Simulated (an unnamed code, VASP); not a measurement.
# SnBi2Te4: VASP beside the unnamed code, part 3 of 3

One calculation is typed for both programs; each brings its own data sets and cutoff. How far apart do they land?

VASP 6.6.1 and the unnamed code.

So far. Step 7 (Side by side): The forces differ by 29 meV/Å r.m.s., which is 33.5 % of the r.m.s. force of 0.09 eV/Å (both taken over all components).

### Step 9. VASP: single point, PBEsol, spin-orbit coupling

Level of this step: PBEsol, spin-orbit coupling; plane waves and PAW (Te, Bi, Sn) (VASP).

A single point gives forces, pressure and levels at one fixed geometry, so differences don't come from the geometry; what else differs is listed under the comparison.

The input, INCAR:

```
SYSTEM = SnBi2Te4
PREC = Normal
ENCUT = 350
EDIFF = 1E-06
NELM = 120
ISMEAR = 0
SIGMA = 0.05
LREAL = .FALSE.
ALGO = Normal
GGA = PS
LNONCOLLINEAR = .TRUE.
MAGMOM = 0 0 0 0 0 0 0 0 0 0 0 0 0 0 0 0 0 0 0 0 0
NBANDS = 52
GGA_COMPAT = .FALSE.
LASPH = .TRUE.
LSORBIT = .TRUE.
LORBIT = 11
LWAVE = .FALSE.
LCHARG = .FALSE.
KPAR = 4
IDIPOL = 3
LDIPOL = .TRUE.
DIPOL = 0.5 0.5 0.5
LVHAR = .TRUE.
LVACPOTAV = .TRUE.
```

The input, POSCAR:

```
SnBi2Te4
1.0
    4.4390673410      0.0000000000      0.0000000000
   -2.2195336710      3.8443450870      0.0000000000
    0.0000000000      0.0000000000     26.2217464644
Te Bi Sn
4 2 1
Direct
    0.6666666670      0.3333333330      0.7139778610
    0.3333333330      0.6666666670      0.5709094190
    0.0000000000      0.0000000000      0.4290905810
    0.6666666670      0.3333333330      0.2860221390
    0.0000000000      0.0000000000      0.6493906070
    0.3333333330      0.6666666670      0.3506093930
    0.6666666670      0.3333333330      0.5000000000
```

The input, KPOINTS:

```
Automatic mesh
0
Gamma
9 9 1
0 0 0
```

The projector-augmented-wave data sets are Te, Bi and Sn (PBE family, release 64).

The run is started by

```sh
> mpirun -np 4 vasp_ncl
```

Numbers of over 12 decimals in the logs are rounded to 6 here.

Output:

```text
[banner, memory and clock lines left out]
running    4 mpi-ranks, on    1 nodes
[...]
[... a notice as in an earlier step ...]

 LDA part: xc-table for (Slater+PW92), standard interpolation
 POSCAR, INCAR and KPOINTS ok, starting setup
[...]
entering main loop
       N       E                     dE             d eps       ncg     rms          rms(c)
DAV:   1     0.194687233757E+03    0.19469E+03   -0.97973E+03  1272   0.788E+02
DAV:   2    -0.441190309149E+01   -0.19910E+03   -0.19273E+03  1704   0.156E+02
DAV:   3    -0.285632260372E+02   -0.24151E+02   -0.23753E+02  1500   0.580E+01
DAV:   4    -0.300186822324E+02   -0.14555E+01   -0.14487E+01  1904   0.152E+01
[...]
DAV:  23    -0.297429512152E+02   -0.13610E-05   -0.12973E-08   708   0.372E-04    0.200E-04
DAV:  24    -0.297429523479E+02   -0.11327E-05   -0.18366E-08   776   0.344E-04    0.117E-04
DAV:  25    -0.297429525587E+02   -0.21076E-06   -0.42420E-09   708   0.173E-04
 [... a notice as in an earlier step ...]

   1 F= -.29742953E+02 E0= -.29742925E+02  d E =-.550537E-04  mag=    -0.0000    -0.0000     0.0000
```

OUTCAR, selected parts (step 9):

```text
  Total       -2.0412654     -2.0412654     -1.4204721      0.0000000     -0.0000000      0.0000000
  in kB       -7.3086026     -7.3086026     -5.0858974      0.0000000     -0.0000000      0.0000000
  external PRESSURE =      -6.5677008 kB  Pullay stress =       0.0000000 kB

 POSITION                                       TOTAL-FORCE (eV/Angst)
 -----------------------------------------------------------------------------------
      2.21953      1.28145     18.72175        -0.000000      0.000000     -0.083654
     -0.00000      2.56290     14.97024        -0.000000      0.000000     -0.039618
      0.00000      0.00000     11.25150         0.000000     -0.000000      0.039618
      2.21953      1.28145      7.50000         0.000000      0.000000      0.083654
      0.00000      0.00000     17.02816        -0.000000     -0.000000     -0.042006
     -0.00000      2.56290      9.19359        -0.000000      0.000000      0.042006
      2.21953      1.28145     13.11087         0.000000      0.000000      0.000000
 -----------------------------------------------------------------------------------
    total drift:                                0.000002     -0.000001      0.000092

  FREE ENERGIE OF THE ION-ELECTRON SYSTEM (eV)
  ---------------------------------------------------
  free  energy   TOTEN  =       -29.7429525587 eV

  energy  without entropy=      -29.7428975050  energy(sigma->0) =      -29.74292503

 magnetization (x)
# of ion       s       p       d       tot
------------------------------------------
    1       -0.000   0.000   0.000  -0.000
    2        0.000   0.000   0.000   0.000
    3        0.000   0.000   0.000   0.000
    4        0.000   0.000   0.000   0.000
    5        0.000   0.000   0.000   0.000
    6        0.000   0.000   0.000   0.000
    7        0.000   0.000   0.000   0.000
--------------------------------------------------
tot          0.000   0.000   0.000   0.000

 magnetization (y)
# of ion       s       p       d       tot
------------------------------------------
    1       -0.000  -0.000   0.000  -0.000
    2        0.000   0.000   0.000   0.000
    3        0.000   0.000   0.000   0.000
    4        0.000   0.000   0.000   0.000
    5       -0.000   0.000   0.000  -0.000
    6       -0.000   0.000   0.000   0.000
    7        0.000   0.000  -0.000  -0.000
--------------------------------------------------
tot         -0.000   0.000   0.000   0.000

 magnetization (z)
# of ion       s       p       d       tot
------------------------------------------
    1        0.000   0.000   0.000   0.000
    2       -0.000   0.000   0.000   0.000
    3        0.000   0.000   0.000   0.000
    4        0.000   0.000   0.000   0.000
    5        0.000  -0.000  -0.000  -0.000
    6        0.000   0.000   0.000   0.000
    7       -0.000   0.000   0.000  -0.000
--------------------------------------------------
tot          0.000   0.000   0.000   0.000

[... 1 part as in an earlier step ...]

[... 2 further parts left out ...]
[key lines of the parts left out:]
E-fermi :   0.3478
```

VASP adds spin-orbit coupling inside the spheres on scalar-relativistic partial waves, which describe the 6p1/2 states imperfectly, so such gaps can be off by a tenth of an eV or more.

### Step 10. The unnamed code: single point, PBEsol, spin-orbit coupling

The same cell, functional, mesh and smearing now go to the unnamed code, which takes its cutoff from its data sets.

The input, input.yaml:

```yaml
crystal:
  lattice:
    - [4.439067341, 0.0, 0.0]
    - [-2.219533671, 3.844345087, 0.0]
    - [0.0, 0.0, 26.2217464644]
  atoms:
    - { symbol: Te, position: [0.666666667, 0.333333333, 0.713977861] }
    - { symbol: Te, position: [0.333333333, 0.666666667, 0.570909419] }
    - { symbol: Te, position: [0.0, 0.0, 0.429090581] }
    - { symbol: Te, position: [0.666666667, 0.333333333, 0.286022139] }
    - { symbol: Bi, position: [0.0, 0.0, 0.649390607] }
    - { symbol: Bi, position: [0.333333333, 0.666666667, 0.350609393] }
    - { symbol: Sn, position: [0.666666667, 0.333333333, 0.5] }
hamiltonian:
  xc: pbesol
  pseudopotentials: { kind: paw_fr }
magnetization:
  noncollinear: true
  spin_orbit: true
kpoints:
  mp_grid: { grid: [9, 9, 1] }
scf:
  occupations: { method: gaussian, width: 0.05 }
  n_extra_bands: 10
efield:
  axis: 3
  dipole_correction: true
  ramp_width: 0.04
output:
  forces: true
  eigenvalues: true
```

The run is started by

```sh
> dft run input.yaml --threads 4 --pin off --max-ram 9216MiB --backend cpu --events-out ev --progress --plain --runs-dir out
```

Output:

```text
[...]
non-collinear run that drives no moment, with spin-orbit: no starting moment large enough to seed its density (crystal.atoms[].spin), no starting occupations that ask for one, no magnetisation constraint and no magnetic field, so the semilocal B_xc is pinned to zero
Crystal: 7 atoms, lattice volume = 447.482 Å³
[...]
k-point 1: bands = [... 104 lower, 1.8039, 1.8039, 1.9498, 1.9498, 2.5418, 2.5418, 3.0532, 3.0532, ... 6 higher]
  k-point 2: bands = [... 104 lower, 1.5196, 1.5196, 2.0845, 2.0845, 2.9219, 2.9219, 3.3391, 3.3391, ... 6 higher]
  k-point 11: bands = [... 104 lower, 1.2238, 1.2238, 1.8753, 1.8753, 3.5453, 3.5453, 3.8211, 3.8211, ... 6 higher]
[key lines of the parts left out:]
SCF converged after 12 iterations
Magnetization: |M| = 0.0000 μB,  M = (+0.0000, +0.0000, +0.0000) μB
Free energy (F): -58135.463302 eV
Fermi energy:    2.199658 eV
Dipole field:    D = 0.000013 V/Å  (p = 0.000031 e·Å, saw-weighted, corrected)
Work function:   Φ+ = 5.0047 eV   Φ− = 5.0050 eV
```

It took 69 s on 4 threads of Arm Neoverse V2, shared host; peak memory 4.3 GiB; 4.4 min of CPU time.

### Step 11. Comparison

What differs besides the data sets and the points named for the pairs above, as far as they apply: spin-orbit coupling enters by fully relativistic files in the unnamed code and inside the spheres in VASP; the data sets hold 108 valence electrons in the unnamed code (fully relativistic PAW (standard-fr) files) and 38 in VASP. Total energies have different zeros and are not compared.

Both answers:

| quantity | unnamed code | VASP | difference |
| --- | --- | --- | --- |
| gap on the k mesh (eV) | 0.101 | 0.184 | -0.084 |

Forces (eV/Å; atoms numbered as in POSCAR):

| atom | unnamed code x, y, z | VASP x, y, z |
| --- | --- | --- |
| Te1 | 0.000, 0.000, -0.100 | 0.000, 0.000, -0.084 |
| Te2 | 0.000, 0.000, -0.069 | 0.000, 0.000, -0.040 |
| Te3 | 0.000, 0.000, 0.069 | 0.000, 0.000, 0.040 |
| Te4 | 0.000, 0.000, 0.100 | 0.000, 0.000, 0.084 |
| Bi5 | 0.000, 0.000, -0.008 | 0.000, 0.000, -0.042 |
| Bi6 | 0.000, 0.000, 0.008 | 0.000, 0.000, 0.042 |
| Sn7 | 0.000, 0.000, 0.000 | 0.000, 0.000, 0.000 |

The forces differ by 15 meV/Å r.m.s., which is 46.6 % of the r.m.s. force of 0.03 eV/Å (both taken over all components).

### Step 12. Further runs

The difference is large enough to ask for its cause, so further runs change the set-up of one program at a time, as the table lists.

| run | r.m.s. force difference (meV/Å) |
| --- | --- |
| as above | 15 |
| cores kept as stored, as VASP does, whose cores stay as stored | 14 |
| unnamed code's larger PAW set (cutoff 770 eV) | 15 |
| norm-conserving potentials (cutoff 1088 eV) | 12 |

Wall times of the further runs, in the table's order: the unnamed code 61 s, the unnamed code 3.7 min and the unnamed code 3.9 min, on 4 threads of Arm Neoverse V2, shared host.

### Step 13. Outcome

| Property | Result |
| --- | --- |
| r.m.s. force difference (single point, PBEsol) | 12 meV/Å |
| r.m.s. force difference (single point, LDA) | 29 meV/Å |
| r.m.s. force difference (single point, PBEsol, spin-orbit coupling) | 15 meV/Å |
| difference in gap on the k mesh (single point, PBEsol, spin-orbit coupling) | -0.084 eV |

The r.m.s. force difference is 29 meV/Å (single point, LDA), beyond the 12 meV/Å picked in this series as the mark of a large difference. For single point, LDA: no further run halves the r.m.s. force difference; only the unnamed code's side was varied, and the unnamed code's runs with other potentials lie closer to each other than to VASP, which for this quantity points to VASP's side; this was not tested here. Also far apart in the single point, PBEsol, spin-orbit coupling pair: the difference in gap on the k mesh, -0.084 eV. For single point, PBEsol, spin-orbit coupling: no further run halves the r.m.s. force difference; only the unnamed code's side was varied, and the unnamed code's runs with other potentials lie closer to each other than to VASP, which for this quantity points to VASP's side; this was not tested here. 1 further run on this material is not shown. How closely two codes agree says nothing of how well the functional describes the real material.

[Lines on the potential files, build, host, timing and source positions are cut from VASP's logs without a mark.]

[Logs are printed without paths, hosts, clocks, repeated set-up lines and the standing remarks that a program may print on its own settings, such as how far it seeks lower states.]

[Hosts, paths, dates, database ids (printed as entryN), source tags and the programs' standing remarks are cut or masked in the printed files.]
